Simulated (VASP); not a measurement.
# GaSi15 (a cell with a defect) in VASP: relaxation of the atoms with PBE

Aim: the relaxation of the atoms of GaSi15 (a cell with a defect) with PBE.

Program: VASP 6.6.1. These are calculated values, not measurements. Logs are shortened: lines on timing, memory, paths and dates and some standing lists are left out, and cuts for length are marked.

### 1 The cell of the first run

The cell holds a defect, 32 atoms: a = 9.474 Å, b = 9.474 Å, c = 9.474 Å, α = 109.47°, β = 109.47°, γ = 109.47°.

### 2 Relaxation of the atoms, PBE

The input, INCAR:

```
SYSTEM = GaSi15
ALGO = Normal ; EDIFF = 1E-7
EDIFFG = -0.03 ; ENCUT = 450
GGA = PE ; GGA_COMPAT = .FALSE.
IBRION = 2 ; ISIF = 2
ISMEAR = -1 ; LASPH = .TRUE.
LCHARG = .FALSE. ; LREAL = Auto
LWAVE = .FALSE. ; NELM = 120
NELMIN = 4 ; NSW = 100
PREC = Accurate ; SIGMA = 0.01
```

The input, KPOINTS:

```
Automatic mesh
0
Gamma
  1 1 1
  0.25 0.25 0.25
```

The input, POSCAR:

```
GaSi15
1.0
   -5.4697269700      5.4697269700      5.4697269700
    5.4697269700     -5.4697269700      5.4697269700
    5.4697269700      5.4697269700     -5.4697269700
Si Ga
30 2
Direct
    0.0000000000      0.0000000000      0.2500000000
    0.0000000000      0.2500000000      0.0000000000
    0.0000000000      0.5000000000      0.7500000000
    0.0000000000      0.7500000000      0.5000000000
    0.2500000000      0.0000000000      0.0000000000
    0.2500000000      0.2500000000      0.7500000000
    0.2500000000      0.7500000000      0.2500000000
    0.5000000000      0.0000000000      0.7500000000
    0.5000000000      0.2500000000      0.5000000000
    0.5000000000      0.5000000000      0.2500000000
    0.5000000000      0.7500000000      0.0000000000
    0.7500000000      0.0000000000      0.5000000000
    0.7500000000      0.2500000000      0.2500000000
    0.7500000000      0.5000000000      0.0000000000
    0.7500000000      0.7500000000      0.7500000000
    0.0000000000      0.0000000000      0.5000000000
    0.0000000000      0.2500000000      0.2500000000
    0.0000000000      0.5000000000      0.0000000000
    0.0000000000      0.7500000000      0.7500000000
    0.2500000000      0.0000000000      0.2500000000
    0.2500000000      0.2500000000      0.0000000000
    0.2500000000      0.5000000000      0.7500000000
    0.2500000000      0.7500000000      0.5000000000
    0.5000000000      0.0000000000      0.0000000000
    0.5000000000      0.2500000000      0.7500000000
    0.5000000000      0.7500000000      0.2500000000
    0.7500000000      0.0000000000      0.7500000000
    0.7500000000      0.2500000000      0.5000000000
    0.7500000000      0.5000000000      0.2500000000
    0.7500000000      0.7500000000      0.0000000000
    0.2500000000      0.5000000000      0.5000000000
    0.5000000000      0.5000000000      0.5000000000
```

Potentials or basis: VASP PAW PBE potentials, release 64 (Si, Ga_d).

Launch:

```bash
$ cat potpaw_PBE.64/Si/POTCAR potpaw_PBE.64/Ga_d/POTCAR > POTCAR
$ mpirun -np 1 vasp_std > vasp.out
```

OUTCAR:

```text
SYSTEM = GaSi15
   EDIFF = 1E-7
   EDIFFG = -0.03
   ENCUT = 450
   GGA = PE
   IBRION = 2
   ISIF = 2
   ISMEAR = -1
   LASPH = .TRUE.
   LREAL = Auto
   NELM = 120
   NELMIN = 4
   NSW = 100
   PREC = Accurate

 ion  position               nearest neighbor table
   1  0.000  0.000  0.250-  16 2.37  17 2.37  20 2.37  30 2.37
   2  0.000  0.250  0.000-  17 2.37  18 2.37  21 2.37  27 2.37
   3  0.000  0.500  0.750-  18 2.37  19 2.37  22 2.37  28 2.37
   4  0.000  0.750  0.500-  16 2.37  19 2.37  23 2.37  29 2.37
   5  0.250  0.000  0.000-  19 2.37  20 2.37  21 2.37  24 2.37
   6  0.250  0.250  0.750-  16 2.37  21 2.37  22 2.37  25 2.37
[... 24 lines left out ...]
  31  0.250  0.500  0.500-  17 2.37  22 2.37  23 2.37  32 2.37
  32  0.500  0.500  0.500-   9 2.37  10 2.37  15 2.37  31 2.37

  LATTYP: Found a body centered cubic cell.
 ALAT       =    10.9394539400

  Lattice vectors:

 A1 = (  -5.4697269700,   5.4697269700,   5.4697269700)
 A2 = (   5.4697269700,  -5.4697269700,   5.4697269700)
 A3 = (   5.4697269700,   5.4697269700,  -5.4697269700)

Analysis of symmetry for initial positions (statically):
=====================================================================
 Subroutine PRICEL returns:
 Original cell was already a primitive cell.

 Routine SETGRP: Setting up the symmetry group for a
 body centered cubic supercell.

 Subroutine GETGRP returns: Found 12 space group operations
 (whereof  2 operations were pure point group operations)
 out of a pool of 48 trial point group operations.

The static configuration has the point symmetry C_1h.
 The point group associated with its full space group is D_3d.

Analysis of symmetry for dynamics (positions and initial velocities):
=====================================================================
 Subroutine PRICEL returns:
 Original cell was already a primitive cell.

 Routine SETGRP: Setting up the symmetry group for a
 body centered cubic supercell.

 Subroutine GETGRP returns: Found 12 space group operations
 (whereof  2 operations were pure point group operations)
 out of a pool of 48 trial point group operations.

The dynamic configuration has the point symmetry C_1h.
 The point group associated with its full space group is D_3d.

 Subroutine INISYM returns: Found 12 space group operations
 (whereof  2 operations are pure point group operations),
 and found     1 'primitive' translations

----------------------------------------------------------------------------------------

                                     Primitive cell

  volume of cell :     654.5713

  direct lattice vectors                    reciprocal lattice vectors
    -5.469726970  5.469726970  5.469726970     0.000000000  0.091412241  0.091412241
     5.469726970 -5.469726970  5.469726970     0.091412241  0.000000000  0.091412241
     5.469726970  5.469726970 -5.469726970     0.091412241  0.091412241  0.000000000

  length of vectors
     9.473845016  9.473845016  9.473845016     0.129276431  0.129276431  0.129276431

  position of ions in fractional coordinates (direct lattice)
     0.000000000  0.000000000  0.250000000
     0.000000000  0.250000000  0.000000000
     0.000000000  0.500000000  0.750000000
     0.000000000  0.750000000  0.500000000
     0.250000000  0.000000000  0.000000000
     0.250000000  0.250000000  0.750000000
[... 24 lines left out ...]
     0.250000000  0.500000000  0.500000000
     0.500000000  0.500000000  0.500000000

  ion indices of the primitive-cell ions
   primitive index   ion index
                 1           1
                 2           2
                 3           3
                 4           4
                 5           5
                 6           6
[... 24 lines left out ...]
                31          31
                32          32

----------------------------------------------------------------------------------------

 KPOINTS: Automatic mesh

Automatic generation of k-mesh.
 Grid dimensions read from file:
 generate k-points for:    1    1    1

 Generating k-lattice:

  Cartesian coordinates                     Fractional coordinates (reciprocal lattice)
     0.000000000  0.091412241  0.091412241     1.000000000  0.000000000  0.000000000
     0.091412241  0.000000000  0.091412241     0.000000000  1.000000000  0.000000000
     0.091412241  0.091412241  0.000000000     0.000000000  0.000000000  1.000000000

  Length of vectors
     0.129276431  0.129276431  0.129276431

  Shift w.r.t. Gamma in fractional coordinates (k-lattice)
     0.250000000  0.250000000  0.250000000

 Subroutine IBZKPT returns following result:
 ===========================================

 Found      1 irreducible k-points:

 Following reciprocal coordinates:
            Coordinates               Weight
  0.250000  0.250000  0.250000      2.000000
   k-points           NKPTS =      1   k-points in BZ     NKDIM =      1   number of bands    NBANDS=     90
   number of dos      NEDOS =    301   number of ions     NIONS =     32
   total plane-waves  NPLWV = 343000
   dimension x,y,z NGX =    70 NGY =   70 NGZ =   70
   dimension x,y,z NGXF=   140 NGYF=  140 NGZF=  140
   ions per type =              30   2
   NGX,Y,Z   is equivalent  to a cutoff of  12.28, 12.28, 12.28 a.u.
   NGXF,Y,Z  is equivalent  to a cutoff of  24.57, 24.57, 24.57 a.u.
 SYSTEM =  GaSi15
   PREC   = accura    normal or accurate (medium, high low for compatibility)
   ISTART =      0    job   : 0-new  1-cont  2-samecut
   ICHARG =      2    charge: 1-file 2-atom 10-const
   ISPIN  =      1    spin polarized calculation?
   LNONCOLLINEAR =      F non collinear calculations
   LSORBIT =      F    spin-orbit coupling
   LASPH  =      T    aspherical Exc in radial PAW
   ENCUT  =  450.0 eV  33.07 Ry    5.75 a.u.  16.39 16.39 16.39*2*pi/ulx,y,z
   NELM   =    120;   NELMIN=  4; NELMDL= -5     # of ELM steps
   EDIFF  = 0.1E-06   stopping-criterion for ELM
   LREAL  =      T    real-space projection
   EDIFFG = -.3E-01   stopping-criterion for IOM
   NSW    =    100    number of steps for IOM
   IBRION =      2    ionic relax: 0-MD 1-quasi-New 2-CG
   NFREE  =      1    steps in history (QN), initial steepest desc. (CG)
   ISIF   =      2    stress and relaxation
   ISYM   =      2    0-nonsym 1-usesym 2-fastsym
   POTIM  = 0.5000    time-step for ionic-motion
   TEBEG  =    0.0;   TEEND  =   0.0 temperature during run
   PSTRESS=    0.0 pullay stress
   NELECT =     146.0000    total number of electrons
   NUPDOWN=      -1.0000    fix difference up-down
   EMIN   =  10.00;   EMAX   =-10.00  energy-range for DOS
   EFERMI =   0.00;   METHOD = LEGACY
   ISMEAR =    -1;   SIGMA  =   0.01  broadening in eV -4-tet -1-fermi 0-gaus
   EFERMI_NEDOS =   21; number of points for ismear=-14 and -15
   IALGO  =     38    algorithm
   IMIX   =      4    mixing-type and parameters
     AMIX     =   0.40;   BMIX     =  1.00
     AMIX_MAG =   1.60;   BMIX_MAG =  1.00
  volume/ion in A,a.u.               =      20.46       138.04
  Fermi-wavevector in a.u.,A,eV,Ry     =   0.992827  1.876171 13.411330  0.985705
  Thomas-Fermi vector in A             =   2.124666
   LORBIT       =      0    0 simple, 1 ext, 2 COOP (PROOUT), +10 PAW based schemes
   GGA     = PE    functional components
   LHFCALC =     F    Hartree Fock is set to
   AEXX    =    0.0000 exact exchange contribution
   IVDW    =     0    specifies the selected vdW correction
   LEPSILON=     F    determine dielectric tensor
   LRPA    =     F    only Hartree local field effects (RPA)
 conjugate gradient relaxation of ions
 non-spin polarized calculation
  energy-cutoff  :      450.00
  volume of cell :      654.57
 maximum number of plane-waves:     14240
 NGX is ok and might be reduce to    70
   NGX = 33   NGY = 33   NGZ = 33

--------------------------------------- Ionic step        1  -------------------------------------------

 number of electron     145.9999985 magnetization

 Free energy of the ion-electron system (eV)
  ---------------------------------------------------
  ext. energy  EPLUGINS =         0.00000000
  ---------------------------------------------------
  free energy    TOTEN  =      -164.26176647 eV

  energy without entropy =     -164.25440918  energy(sigma->0) =     -164.25808783

------------------------ aborting loop because EDIFF is reached ----------------------------------------

  FORCE on cell =-STRESS in cart. coord.  units (eV):
  Direction    XX          YY          ZZ          XY          YZ          ZX
  --------------------------------------------------------------------------------------
  -------------------------------------------------------------------------------------
  Total        5.4480658      5.4480658      5.4480658      2.4354460     -2.4354460      2.4354460
  in kB       13.3350911     13.3350911     13.3350911      5.9611788     -5.9611788      5.9611788
  external PRESSURE =      13.3350911 kB  Pullay stress =       0.0000000 kB
[... 179 lines left out ...]
  FREE ENERGIE OF THE ION-ELECTRON SYSTEM (eV)
  ---------------------------------------------------
  free  energy   TOTEN  =      -164.7154414750 eV

  energy  without entropy=     -164.7154414750  energy(sigma->0) =     -164.71544148

[... ionic steps 4 to 8 ...]

--------------------------------------- Ionic step        9  -------------------------------------------

 number of electron     146.0000002 magnetization

------------------------ aborting loop because EDIFF is reached ----------------------------------------

  FORCE on cell =-STRESS in cart. coord.  units (eV):
  Direction    XX          YY          ZZ          XY          YZ          ZX
  --------------------------------------------------------------------------------------
  -------------------------------------------------------------------------------------
  Total        6.6883126      6.6883126      6.6883126      3.7869954     -3.7869954      3.7869954
  in kB       16.3708116     16.3708116     16.3708116      9.2693318     -9.2693318      9.2693318
  external PRESSURE =      16.3708116 kB  Pullay stress =       0.0000000 kB
[... 117 lines left out ...]
  energy  without entropy=     -164.9196719019  energy(sigma->0) =     -164.91967190

--------------------------------------- Ionic step       11  -------------------------------------------

 number of electron     145.9999984 magnetization

 Free energy of the ion-electron system (eV)
  ---------------------------------------------------
  ext. energy  EPLUGINS =         0.00000000
  ---------------------------------------------------
  free energy    TOTEN  =      -164.92132883 eV

  energy without entropy =     -164.92132883  energy(sigma->0) =     -164.92132883

 E-fermi :   5.4819     XC(G=0):  -9.3607

 val. band max:        5.2310810314   @ k =   0.2500   0.2500   0.2500
 cond. band min:       6.1132956434   @ k =   0.2500   0.2500   0.2500
 fundamental gap:      0.8822146120
 Fermi energy:         5.4818953827

 k-point     1 :       0.2500    0.2500    0.2500
  band No.  band energies     occupation
      1      -9.1891      2.00000
      2      -9.0964      2.00000
      3      -9.0901      2.00000
      4      -9.0901      2.00000
      5      -9.0550      2.00000
      6      -9.0550      2.00000
[... 77 lines left out ...]
     84       7.3243      0.00000
     85       7.3531      0.00000
 [bands above 85 left out]

------------------------ aborting loop because EDIFF is reached ----------------------------------------

  FORCE on cell =-STRESS in cart. coord.  units (eV):
  Direction    XX          YY          ZZ          XY          YZ          ZX
  --------------------------------------------------------------------------------------
  -------------------------------------------------------------------------------------
  Total        6.8286552      6.8286552      6.8286552      3.5418315     -3.5418315      3.5418315
  in kB       16.7143245     16.7143245     16.7143245      8.6692503     -8.6692503      8.6692503
  external PRESSURE =      16.7143245 kB  Pullay stress =       0.0000000 kB
[... 47 lines left out ...]
  FREE ENERGIE OF THE ION-ELECTRON SYSTEM (eV)
  ---------------------------------------------------
  free  energy   TOTEN  =      -164.9213288284 eV

  energy  without entropy=     -164.9213288284  energy(sigma->0) =     -164.92132883

 reached required accuracy - stopping structural energy minimisation
```

Run time: 16 min. Hardware: 1 thread of Intel Xeon Platinum 8175M at 2.50GHz (Skylake/Cascade Lake), shared host; peak memory 0.75 GiB.

Results:

```yaml
Free_energy: -164.9213 eV
Energy_gained_by_relaxing: 20.6 meV/atom
Ionic_steps: 11
Pressure_after_relaxing: 1.7 GPa
Largest_force_after_relaxing: 0.024 eV/Å
Band_gap_on_the_k_mesh: 0.88 eV
```

Forces in eV/Å, atoms in the order of the input:
```
Si   0.018 -0.012  0.001
Si   0.018  0.001 -0.012
Si   0.006 -0.002 -0.006
Si   0.006 -0.006 -0.002
Si   0.023 -0.003 -0.003
Si   0.012 -0.018  0.001
Si   0.012  0.001 -0.018
Si  -0.001 -0.012 -0.018
Si  -0.001  0.001 -0.005
Si  -0.001 -0.005  0.001
Si  -0.001 -0.018 -0.012
Si   0.003 -0.003 -0.023
Si   0.002 -0.006 -0.006
Si   0.003 -0.023 -0.003
Si   0.005  0.001  0.001
Si  -0.003  0.003  0.023
Si  -0.005 -0.001 -0.001
Si  -0.003  0.023  0.003
Si  -0.002  0.006  0.006
Si   0.001  0.012  0.018
Si   0.001  0.018  0.012
Si   0.001  0.005 -0.001
Si   0.001 -0.001  0.005
Si  -0.023  0.003  0.003
Si  -0.012 -0.001  0.018
Si  -0.012  0.018 -0.001
Si  -0.018  0.012 -0.001
Si  -0.006  0.006  0.002
Si  -0.006  0.002  0.006
Si  -0.018 -0.001  0.012
Ga   0.012 -0.012 -0.012
Ga  -0.012  0.012  0.012
```

Step by step:
```
step  energy change (eV)  largest force (eV/Å)  pressure (GPa)
   1              0.0000                1.8563            1.33
   2             -0.3815                0.8903            1.38
   3             -0.4537                0.4988            1.46
   4             -0.4559                0.4409            1.48
   5             -0.6016                0.2824            1.52
   6             -0.6252                0.2171            1.56
   7             -0.6485                0.1404            1.60
   8             -0.6498                0.1195            1.61
   9             -0.6567                0.0696            1.64
  10             -0.6579                0.0641            1.66
  11             -0.6596                0.0237            1.67
```

Final structure:
```yaml
crystal:
  lattice:
    - [-5.46973, 5.46973, 5.46973]
    - [5.46973, -5.46973, 5.46973]
    - [5.46973, 5.46973, -5.46973]
  atoms:
    - { symbol: Si, position: [0.99899, 0.99650, 0.24954] }
    - { symbol: Si, position: [0.99899, 0.24954, 0.99650] }
    - { symbol: Si, position: [0.99947, 0.50000, 0.75134] }
    - { symbol: Si, position: [0.99947, 0.75134, 0.50000] }
    - { symbol: Si, position: [0.25094, 0.00068, 0.00068] }
    - { symbol: Si, position: [0.24945, 0.24697, 0.75046] }
    - { symbol: Si, position: [0.24945, 0.75046, 0.24697] }
    - { symbol: Si, position: [0.50249, 0.00350, 0.75303] }
    - { symbol: Si, position: [0.49530, 0.23940, 0.50000] }
    - { symbol: Si, position: [0.49530, 0.50000, 0.23940] }
    - { symbol: Si, position: [0.50249, 0.75303, 0.00350] }
    - { symbol: Si, position: [0.75026, 0.99932, 0.50000] }
    - { symbol: Si, position: [0.74813, 0.24866, 0.24866] }
    - { symbol: Si, position: [0.75026, 0.50000, 0.99932] }
    - { symbol: Si, position: [0.75590, 0.76060, 0.76060] }
    - { symbol: Si, position: [0.99974, 0.00068, 0.50000] }
    - { symbol: Si, position: [0.99410, 0.23940, 0.23940] }
    - { symbol: Si, position: [0.99974, 0.50000, 0.00068] }
    - { symbol: Si, position: [0.00187, 0.75134, 0.75134] }
    - { symbol: Si, position: [0.24751, 0.99650, 0.24697] }
    - { symbol: Si, position: [0.24751, 0.24697, 0.99650] }
    - { symbol: Si, position: [0.25470, 0.50000, 0.76060] }
    - { symbol: Si, position: [0.25470, 0.76060, 0.50000] }
    - { symbol: Si, position: [0.49906, 0.99932, 0.99932] }
    - { symbol: Si, position: [0.50055, 0.24954, 0.75303] }
    - { symbol: Si, position: [0.50055, 0.75303, 0.24954] }
    - { symbol: Si, position: [0.75101, 0.00350, 0.75046] }
    - { symbol: Si, position: [0.75053, 0.24866, 0.50000] }
    - { symbol: Si, position: [0.75053, 0.50000, 0.24866] }
    - { symbol: Si, position: [0.75101, 0.75046, 0.00350] }
    - { symbol: Ga, position: [0.21570, 0.50000, 0.50000] }
    - { symbol: Ga, position: [0.53430, 0.50000, 0.50000] }
```

Caveat: the k points lie up to 0.81 Å⁻¹ apart.
